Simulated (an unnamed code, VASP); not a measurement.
**Te2Pt (Moncheite) in two plane-wave programs**

One calculation is typed for both programs; each brings its own data sets. How far apart do they land? The cell is taken from a series of runs on this material, whose earlier steps may have relaxed, scaled, displaced or heated it; both programs get it as it stands.

Program: the unnamed code. Level of theory: plane waves, with VASP 6.6.1 beside it; PBE. Results are calculated unless marked as measured.

## (1) The structure

It takes space group P-3m1 (No. 164, trigonal). Conventional cell: a = 4.010 Å, b = 4.010 Å, c = 5.201 Å, α = 90.00°, β = 90.00°, γ = 120.00°. Nearest to Pt lie 6 Te at 2.66 Å. Nearest to Te lie 3 Pt at 2.66 Å. Farther neighbours and most contacts between anions are not listed.

## (2) VASP: single point, PBE

With cell and atoms fixed, the geometry can't cause a difference; cores, projectors, grids and the points listed under the comparison can.

Lines of VASP's logs that name or quote its potential files are left out.

Contents of INCAR:

```
SYSTEM = Te2Pt
PREC = Accurate
ENCUT = 400
EDIFF = 1E-06
NELM = 120
ISMEAR = -1
SIGMA = 0.08
LREAL = .FALSE.
ALGO = Normal
GGA = PE
NBANDS = 42
LASPH = .TRUE.
LORBIT = 11
LWAVE = .FALSE.
LCHARG = .FALSE.
ISIF = 2
GGA_COMPAT = .FALSE.
KPAR = 2
```

Contents of POSCAR:

```
Te2Pt
1.0
    2.0050000000      3.4727618692      5.2010000000
    2.0050000000     -3.4727618692      5.2010000000
    4.0100000000      0.0000000000     -5.2010000000
Pt Te
3 6
Direct
    1.0000000000      1.0000000000      0.0000000000
    0.3333333333      0.3333333333      0.6666666667
    0.6666666667      0.6666666667      0.3333333333
    0.5833333333      0.2500000000      0.0833333333
    0.9166666667      0.5833333333      0.7500000000
    0.2500000000      0.9166666667      0.4166666667
    0.4166666667      0.7500000000      0.9166666667
    0.7500000000      0.0833333333      0.5833333333
    0.0833333333      0.4166666667      0.2500000000
```

Contents of KPOINTS:

```
Automatic mesh
0
Gamma
6 6 6
0 0 0
```

PAW data sets: Pt and Te (PBE family, release 64).

The run is started by

```sh
$ mpirun -np 2 vasp_std
```

Numbers of over 12 decimals in the logs are rounded to 6 here.

What it wrote:

```text
[banner, memory and clock lines left out]
running    2 mpi-ranks, on    1 nodes
 distrk:  each k-point on    1 cores,    2 groups
 distr:  one band on    1 cores,    1 groups

 POSCAR found type information on POSCAR PtTe
 POSCAR found :  2 types and       9 ions
 LDA part: xc-table for (Slater+PW92), standard interpolation
 POSCAR, INCAR and KPOINTS ok, starting setup
 FFT: planning ... GRIDC
 FFT: planning ... GRID_SOFT
 FFT: planning ... GRID
 WAVECAR not read
 entering main loop
       N       E                     dE             d eps       ncg     rms          rms(c)
DAV:   1     0.314787331773E+03    0.31479E+03   -0.23669E+04  3360   0.109E+03
DAV:   2    -0.215021297773E+02   -0.33629E+03   -0.32232E+03  4126   0.218E+02
DAV:   3    -0.410930053238E+02   -0.19591E+02   -0.19162E+02  4026   0.520E+01
DAV:   4    -0.415157148996E+02   -0.42271E+00   -0.42068E+00  4070   0.838E+00
DAV:   5    -0.415238531682E+02   -0.81383E-02   -0.81266E-02  4022   0.120E+00    0.245E+01
DAV:   6    -0.406632482271E+02    0.86060E+00   -0.60192E+00  3580   0.155E+01    0.175E+01
DAV:   7    -0.403932800035E+02    0.26997E+00   -0.15247E+00  3456   0.820E+00    0.659E+00
DAV:   8    -0.403299784787E+02    0.63302E-01   -0.17487E-01  3630   0.216E+00    0.165E+00
DAV:   9    -0.403188915769E+02    0.11087E-01   -0.49319E-02  3762   0.139E+00    0.524E-01
DAV:  10    -0.403194897360E+02   -0.59816E-03   -0.54009E-03  3810   0.323E-01    0.279E-01
DAV:  11    -0.403195247099E+02   -0.34974E-04   -0.31144E-04  3834   0.978E-02    0.171E-01
DAV:  12    -0.403194945024E+02    0.30207E-04   -0.50409E-05  3710   0.449E-02    0.101E-01
DAV:  13    -0.403194867688E+02    0.77336E-05   -0.44439E-05  3618   0.351E-02    0.713E-03
DAV:  14    -0.403194872443E+02   -0.47542E-06   -0.41352E-06  3468   0.830E-03
   1 F= -.40319487E+02 E0= -.40281389E+02  d E =-.761970E-01
```

OUTCAR, selected parts (step 2):

```text
ion  position               nearest neighbor table
   1  0.000  0.000  0.000-   5 2.66   6 2.66   8 2.66   9 2.66   4 2.66   7 2.66
   2  0.333  0.333  0.667-   4 2.66   6 2.66   5 2.66   9 2.66   7 2.66   8 2.66
   3  0.667  0.667  0.333-   7 2.66   8 2.66   9 2.66   5 2.66   4 2.66   6 2.66
   4  0.583  0.250  0.083-   2 2.66   1 2.66   3 2.66   7 3.48   7 3.48   8 3.48   8 3.48   9 3.48
                             9 3.48
   5  0.917  0.583  0.750-   2 2.66   1 2.66   3 2.66   9 3.48   9 3.48   7 3.48   8 3.48   8 3.48
                             7 3.48
   6  0.250  0.917  0.417-   2 2.66   1 2.66   3 2.66   8 3.48   8 3.48   7 3.48   7 3.48   9 3.48
                             9 3.48
   7  0.417  0.750  0.917-   3 2.66   1 2.66   2 2.66   4 3.48   4 3.48   6 3.48   6 3.48   5 3.48
                             5 3.48
   8  0.750  0.083  0.583-   3 2.66   1 2.66   2 2.66   6 3.48   6 3.48   4 3.48   4 3.48   5 3.48
                             5 3.48
   9  0.083  0.417  0.250-   3 2.66   1 2.66   2 2.66   5 3.48   5 3.48   6 3.48   4 3.48   6 3.48
                             4 3.48

  LATTYP: Found a trigonal (rhomboedric) cell.
 ALAT       =     6.5673815939
 COS(alpha) =     0.4407635098

 Subroutine GETGRP returns: Found  6 space group operations
 (whereof  6 operations were pure point group operations)

The static configuration has the point symmetry S_6 .

 Found     40 irreducible k-points:

   k-points           NKPTS =     40   k-points in BZ     NKDIM =     40   number of bands    NBANDS=     42

   dimension x,y,z NGX =    48 NGY =   48 NGZ =   48
   dimension x,y,z NGXF=    96 NGYF=   96 NGZF=   96

   ENCUT  =  400.0 eV  29.40 Ry    5.42 a.u.  10.71 10.71 10.71*2*pi/ulx,y,z

   NELECT =      66.0000    total number of electrons

 k-points in reciprocal lattice and weights: Automatic mesh
   0.00000000  0.00000000  0.00000000       0.005
   0.16666667  0.00000000  0.00000000       0.028
   0.33333333  0.00000000  0.00000000       0.028
   0.50000000  0.00000000  0.00000000       0.014
   0.16666667  0.16666667  0.00000000       0.028
   0.33333333  0.16666667  0.00000000       0.028
  -0.33333333  0.00000000  0.16666667       0.028
   0.50000000  0.16666667  0.00000000       0.028
   0.50000000  0.00000000  0.16666667       0.028
[...]
-0.33333333 -0.33333333  0.33333333       0.009
   0.50000000  0.50000000  0.50000000       0.005

 average (electrostatic) potential at core
       1 -66.0585       2 -66.0585       3 -66.0585       4 -86.3685       5 -86.3685
       6 -86.3685       7 -86.3685       8 -86.3685       9 -86.3685

 E-fermi :   8.9911

 k-point     1 :       0.0000    0.0000    0.0000
  band No.  band energies     occupation
    ...
     28       6.2708      2.00000
     29       6.2708      2.00000
     30       6.2708      2.00000
     31       8.3828      1.99900
     32       8.3828      1.99900
     33      10.1386      0.00000
     34      10.1386      0.00000
     35      10.3227      0.00000
     36      10.6837      0.00000
     37      10.6837      0.00000
    ...

 k-point     2 :       0.1667    0.0000    0.0000
  band No.  band energies     occupation
    ...
     28       6.3896      2.00000
     29       6.6401      2.00000
     30       6.7711      2.00000
     31       7.7273      2.00000
     32       8.0798      1.99998
     33       9.5492      0.00186
     34       9.7431      0.00017
     35      10.3055      0.00000
     36      10.4445      0.00000
     37      10.4955      0.00000
    ...

 k-point     3 :       0.3333    0.0000    0.0000
  band No.  band energies     occupation
    ...
     29       6.9599      2.00000
     30       7.2784      2.00000
     31       7.4341      2.00000
     32       7.4449      2.00000
     33       8.9096      1.46920
     34       9.3033      0.03956
     35      10.1033      0.00000
     36      10.2550      0.00000
     37      10.6241      0.00000
     38      10.7078      0.00000
    ...

  Total       12.1488371     12.1488371     10.0176352      0.0000000      0.0000000      0.0000000
  in kB       89.5813918     89.5813918     73.8666337      0.0000000      0.0000000      0.0000000
  external PRESSURE =      84.3431391 kB  Pullay stress =       0.0000000 kB

  energy-cutoff  :      400.00
  volume of cell :      217.28
      direct lattice vectors                 reciprocal lattice vectors
     2.005000000  3.472761869  5.201000000     0.083125520  0.143977623  0.064090239
     2.005000000 -3.472761869  5.201000000     0.083125520 -0.143977623  0.064090239
     4.010000000  0.000000000 -5.201000000     0.166251039  0.000000000 -0.064090239

 POSITION                                       TOTAL-FORCE (eV/Angst)
 -----------------------------------------------------------------------------------
      0.00000      0.00000      0.00000        -0.000000     -0.000000      0.000000
      4.01000      0.00000     -0.00000        -0.000000      0.000000      0.000000
      4.01000      0.00000      5.20100        -0.000000     -0.000000      0.000000
      2.00500      1.15759      3.90075         0.000000     -0.000000     -1.002813
      6.01500      1.15759      3.90075         0.000000     -0.000000     -1.002813
      4.01000     -2.31517      3.90075         0.000000     -0.000000     -1.002813
      6.01500     -1.15759      1.30025        -0.000000     -0.000000      1.002813
      4.01000      2.31517      1.30025         0.000000     -0.000000      1.002813
      2.00500     -1.15759      1.30025         0.000000     -0.000000      1.002813
 -----------------------------------------------------------------------------------
    total drift:                                0.000000     -0.000000      0.000000

  FREE ENERGIE OF THE ION-ELECTRON SYSTEM (eV)
  ---------------------------------------------------
  free  energy   TOTEN  =       -40.3194872443 eV

  energy  without entropy=      -40.2432902924  energy(sigma->0) =      -40.28138877

 total charge
# of ion       s       p       d       tot
------------------------------------------
    1        0.695   0.699   8.123   9.518
    2        0.695   0.699   8.123   9.518
    3        0.695   0.699   8.123   9.518
    4        1.397   1.885   0.078   3.359
    5        1.397   1.885   0.078   3.359
    6        1.397   1.885   0.078   3.359
    7        1.397   1.885   0.078   3.359
    8        1.397   1.885   0.078   3.359
    9        1.397   1.885   0.078   3.359
--------------------------------------------------
tot         10.466  13.407  24.837  48.709

[... 3 further parts left out ...]
```

The run ends at a pressure of 8.43 GPa, with forces up to 1.0 eV/Å.

## (3) the unnamed code: single point, PBE

Unnamed-code runs on PAW files that the input asks for by source.

The same cell, functional, mesh and smearing now go to the unnamed code.

Contents of input.yaml:

```yaml
crystal:
  lattice:
    - [2.005, 3.4727618692, 5.201]
    - [2.005, -3.4727618692, 5.201]
    - [4.01, 0.0, -5.201]
  atoms:
    - { symbol: Pt, position: [0.0, 0.0, 0.0] }
    - { symbol: Pt, position: [0.3333333333, 0.3333333333, 0.6666666667] }
    - { symbol: Pt, position: [0.6666666667, 0.6666666667, 0.3333333333] }
    - { symbol: Te, position: [0.5833333333, 0.25, 0.0833333334] }
    - { symbol: Te, position: [0.9166666667, 0.5833333334, 0.75] }
    - { symbol: Te, position: [0.25, 0.9166666667, 0.4166666667] }
    - { symbol: Te, position: [0.4166666667, 0.75, 0.9166666666] }
    - { symbol: Te, position: [0.75, 0.0833333333, 0.5833333333] }
    - { symbol: Te, position: [0.0833333333, 0.4166666666, 0.25] }
kpoints:
  mp_grid: { grid: [6, 6, 6] }
scf:
  occupations: { method: fermi_dirac, width: 0.08 }
  n_extra_bands: 8
hamiltonian:
  xc: pbe
  pseudopotentials: { kind: paw, source: dft }
output:
  forces: true
  core_levels:
    shells: { Te: ["3d"], Pt: ["4f"] }
    counted_from: fermi_level
    add_spin: false
basis:
  ecutwfc: 350
```

The run is started by

```sh
$ dft run input.yaml --threads 4 --pin off --max-ram 8192MiB --backend cpu --events-out ev --progress --plain --runs-dir out
```

What it wrote:

```text
Warning: basis.ecutwfc = 350 eV is below the records' recommended 640 eV, and the density's cutoff is lower with it unless basis.ecutrho_ratio is high enough to keep the records' density cutoff: compare with a run at a higher cutoff
scf.n_extra_bands = 8 over 75 filled bands (N_el = 150.0): the run solves 83 bands
Engine: dft, aarch64-unknown-linux-gnu
Pseudopotentials: kind: paw
Pseudopotential: Pt, paw, valence charge 18, recommended cutoff 570 eV (normal), Pt.paw
Pseudopotential: Te, paw, valence charge 16, recommended cutoff 640 eV (normal), Te.paw
Functional definition: PBE
  parameter kappa = 0.804
  parameter beta = 0.066725
  exchange = pbe_x(kappa = kappa, mu = beta*pi^2/3)
  correlation = pbe_c(beta = beta)
Crystal: 9 atoms, lattice volume = 217.284 Å³
Basis set: ecut = 350 eV, 3201 PW (Γ), exchange–correlation on 90×90×90 points (8 copies of the dense FFT grid, shifted against one another)
Bands: 83, of which v1, the nominal top of the filled ones, is band 75 counted from 1 (74 counted from 0)
Symmetry: 18 space group operations
Space group: P-3m1 (ITA 164), of the structure as read, at distance tolerance 6.0e-5 Å
k-points: 40 of 216
Non-local potential: Pt, projectors of the file, l = 0: 2, l = 1: 2, l = 2: 2, l = 3: 2
Non-local potential: Te, projectors of the file, l = 0: 2, l = 1: 2, l = 2: 3, l = 3: 2
PAW form: soft (Blöchl's): semilocal exchange-correlation on the pseudo side does not see the compensation charge
PAW one-centre angular grid: Pt, 590 points (default); XC on 64 Gauss nodes
PAW one-centre angular grid: Te, 590 points (default); XC on 64 Gauss nodes
Initial density: superposition of atomic densities (chi_scale 0.1, normalization cell, long waves kept (reshape's long-wave potential 0.01 eV rms))
Initial wavefunctions: pseudopotential atomic-orbital guess
Functional: x = pbe(κ = 0.804, μ = 0.219515), c = pbe(β = 0.066725)
SCF iter   1: F=—  HF=-79519.558595 eV  |F-HF|=—  |Δ(HF+E_count)|=         —  Δρ=9.95e-2  dr2=2.05e1  ethr=3.10e-3  ⟨swp⟩=6.4  Hψ=12138  notcnv=0
preconditioner: auto → Kerker (q_TF=auto, 2.565 Å⁻¹)  [metal: Δε(μ)=0.003 eV  Ē_g=7.367 eV  σ=0.080 eV  W_gap=0.01  n_scr=58 (ndim 8)  ℏωp=20.5 eV  f_vac=0.007  D(μ)=2.14/eV (n_scr^D=14)]
SCF iter   2: F=—  HF=-79514.336755 eV  |F-HF|=—  |Δ(HF+E_count)|=    5.22e0  Δρ=4.47e-2  dr2=3.97e0  ethr=3.10e-3  ⟨swp⟩=2.0  Hψ=6845  notcnv=0
SCF iter   3: F=—  HF=-79513.412622 eV  |F-HF|=—  |Δ(HF+E_count)|=   9.24e-1  Δρ=7.05e-3  dr2=6.82e-2  ethr=2.64e-3  ⟨swp⟩=3.0  Hψ=6523  notcnv=0
SCF iter   4: F=—  HF=-79513.407166 eV  |F-HF|=—  |Δ(HF+E_count)|=   5.46e-3  Δρ=1.03e-3  dr2=2.36e-3  ethr=4.54e-5  ⟨swp⟩=2.0  Hψ=5057  notcnv=0
SCF iter   5: F=—  HF=-79513.407462 eV  |F-HF|=—  |Δ(HF+E_count)|=   2.96e-4  Δρ=3.19e-4  dr2=3.92e-4  ethr=1.57e-6  ⟨swp⟩=2.0  Hψ=4644  notcnv=0
SCF iter   6: F=—  HF=-79513.407536 eV  |F-HF|=—  |Δ(HF+E_count)|=   7.32e-5  Δρ=1.04e-4  dr2=3.06e-5  ethr=2.61e-7  ⟨swp⟩=2.0  Hψ=4575  notcnv=0
SCF iter   7: F=—  HF=-79513.407853 eV  |F-HF|=—  |Δ(HF+E_count)|=   3.17e-4  Δρ=2.80e-5  dr2=2.29e-6  ethr=2.04e-8  ⟨swp⟩=2.0  Hψ=5172  notcnv=0
SCF iter   8: F=—  HF=-79513.407855 eV  |F-HF|=—  |Δ(HF+E_count)|=   1.51e-6  Δρ=8.16e-6  dr2=2.73e-7  ethr=1.53e-9  ⟨swp⟩=2.0  Hψ=5960  notcnv=0
SCF iter   9: F=-79513.407855 eV  HF=-79513.407855 eV  |F-HF|=2.61e-8  |Δ(HF+E_count)|=   1.13e-7  Δρ=3.44e-6  dr2=4.96e-8  ethr=6.67e-11  ⟨swp⟩=6.3  Hψ=14050  notcnv=0
SCF 1 converged in 9 iterations: F = -79513.407855 eV  dr2 = 4.96e-8
  greatest PAW one-centre occupation: 0.994 electrons in one spin orbital (limit 2), on the Pt atom at site 2 (counted from 0), in its partial waves of l = 0
── core hole 1/2: 4f of Pt 0 ──
── 4f of Pt 0: 73.786 eV over the cell without the hole, in 10 iterations ──
── core hole 2/2: 3d of Te 3 ──
── 3d of Te 3: 575.275 eV over the cell without the hole, in 9 iterations ──
SCF converged after 9 iterations
Free energy (F): -79513.407855 eV
Harris-Foulkes:  -79513.407855 eV  (|F-HF|=2.61e-8)
Internal energy: -79513.334356 eV  (E = F + TS)
E sigma→0 (E₀):  -79513.371106 eV
Entropy (-TS):   -0.073498 eV (-8.166 meV/atom)
Fermi energy:    14.747279 eV
--- Per-component energies (eV) ---
  E_band       = -2047.779091
  E_kinetic    = 5821.394573
  E_local      = -16649.828373  (includes V_loc(G=0)·N_el)
  E_nonlocal   = -1029.056324
  E_hartree    = 6240.375522
  E_xc         = -3562.954062
  E_vxc        = -2192.660731  (∫ρ·V_xc dr)
  E_paw        = -53380.353687  (= ΣΔE_a)
  E_vpaw       = -478.394967  (= ΣTr[D̂ρ^β])
  E_aug_tail   = 0.002514  (compensation charges beyond the density's cutoff)
  E_ewald      = -16952.914518
  E_smearing   = -0.073498  (= −TS)
  E_closure    = -0.000000  (closes the sum)
  Σ components = -79513.407855   (vs F -79513.407855, Δ=0.00e0)
--- Forces (eV/Å), atoms counted from 1 ---
  atom   1  Pt     0.00000000     0.00000000     0.00000000
  atom   2  Pt     0.00000000     0.00000000     0.00000000
  atom   3  Pt     0.00000000    -0.00000000     0.00000000
  atom   4  Te     0.00000000    -0.00000000    -0.94742419
  atom   5  Te     0.00000000    -0.00000000    -0.94742419
  atom   6  Te     0.00000000    -0.00000000    -0.94742419
  atom   7  Te    -0.00000000     0.00000000     0.94742419
  atom   8  Te    -0.00000000     0.00000000     0.94742419
  atom   9  Te    -0.00000000     0.00000000     0.94742419
  max |Σ_I F_I| component: 2.22e-16 eV/Å
--- Band table (eV; the first three rows and the last of 40) ---
  k-point 0: bands = [... 71 lower, 12.0605, 14.1088, 14.1088, 15.9096, 15.9096, 16.0432, 16.4300, 16.4300, ... 4 higher]
  k-point 1: bands = [... 71 lower, 12.5479, 13.4753, 13.8237, 15.2865, 15.4967, 16.0649, 16.2043, 16.2431, ... 4 higher]
  k-point 2: bands = [... 71 lower, 13.0449, 13.1824, 13.2168, 14.6404, 15.0648, 15.8624, 16.0027, 16.3714, ... 4 higher]
  k-point 39: bands = [... 71 lower, 12.4139, 13.3143, 13.5254, 13.5254, 15.2210, 15.2210, 15.2210, 15.2210, ... 4 higher]
--- Core levels from the Fermi level (as output.core_levels.counted_from types it; a hole's nearest image at 6.6 Å) ---
  the holes have no spin, as output.core_levels.add_spin types it
  atom         alike  shell      binding/eV   shift/eV difference/eV images/eV   SCF
  Pt 0             3     4f          73.786     +0.000        73.786         –    10
  Te 3             6     3d         575.275     +0.000       575.275         –     9
  the dataset of Pt with a 4f hole: scattering error 0.002 eV; free atom: Dirac core, large and small components
  the two lines of Pt's 4f: 4f5/2 +1.890 eV and 4f7/2 -1.418 eV off its levels, 3 : 4 in strength
  the dataset of Te with a 3d hole: scattering error 0.002 eV; free atom: Dirac core, large and small components
  the two lines of Te's 3d: 3d3/2 +6.212 eV and 3d5/2 -4.141 eV off its levels, 2 : 3 in strength
```

Elapsed: 43 s, on 4 threads of Arm Neoverse V1, shared host; peak memory 1 GiB.

Reading the cycles: dr2 is the Hartree energy of the density residual (eV), the measure of convergence; HF is the Harris–Foulkes estimate of the energy, which meets the free energy F at convergence.

## (4) Comparison

Known differences besides the potentials themselves: the data sets hold 150 valence electrons in the unnamed code (on PAW files that the input asks for by source) and 66 in VASP; the cutoff is 350 eV in the unnamed code and 400 eV in VASP; the unnamed code's log warns that its cutoff lies below the recommended one. Total energies have different zeros and are not compared.

Forces (eV/Å; atoms numbered as in POSCAR):

```tsv
atom	unnamed code x, y, z	VASP x, y, z
Pt1	0.000, 0.000, 0.000	0.000, 0.000, 0.000
Pt2	0.000, 0.000, 0.000	0.000, 0.000, 0.000
Pt3	0.000, 0.000, 0.000	0.000, 0.000, 0.000
Te4	0.000, 0.000, -0.947	0.000, 0.000, -1.003
Te5	0.000, 0.000, -0.947	0.000, 0.000, -1.003
Te6	0.000, 0.000, -0.947	0.000, 0.000, -1.003
Te7	0.000, 0.000, 0.947	0.000, 0.000, 1.003
Te8	0.000, 0.000, 0.947	0.000, 0.000, 1.003
Te9	0.000, 0.000, 0.947	0.000, 0.000, 1.003
```

The forces differ by 26 meV/Å r.m.s., which is 5.5 % of the r.m.s. force of 0.473 eV/Å (both taken over all components).

## (5) Other set-ups

Further runs change the set-up of one program: the unnamed code's method, potentials or start, or VASP's data sets, cutoff or form of LDA. The table gives that difference for each run.

```tsv
run	r.m.s. force difference (meV/Å)
as above	26
VASP with the data sets Pt and Te_sv_GW and a cutoff of 520 eV	31
```

## (6) Outcome

| Quantity | Value |
| --- | --- |
| r.m.s. force difference (single point, PBE) | 5.5 % of the r.m.s. force |

What this shows: The r.m.s. force difference is 5.5 % of the r.m.s. force (single point, PBE), beyond the 3 % picked in this series as the mark of a large difference. The data sets hold unlike numbers of valence electrons (150 in the unnamed code and 66 in VASP), so part of the differences may come from the potentials. For single point, PBE, no further run moves any of the tabulated differences by more than a quarter of its size. How closely two codes agree says nothing of how well the functional describes the real material.

[Lines on the potential files, build, host, timing and source positions are cut from VASP's logs without a mark.]

[Logs are printed without paths, hosts, clocks, repeated set-up lines and the standing remarks that a program may print on its own settings, such as how far it seeks lower states.]

[Hosts, paths, dates, database ids (printed as entryN), source tags and the programs' standing remarks are cut or masked in the printed files.]

[VASP runs that did not converge can be left out without a line of their own.]
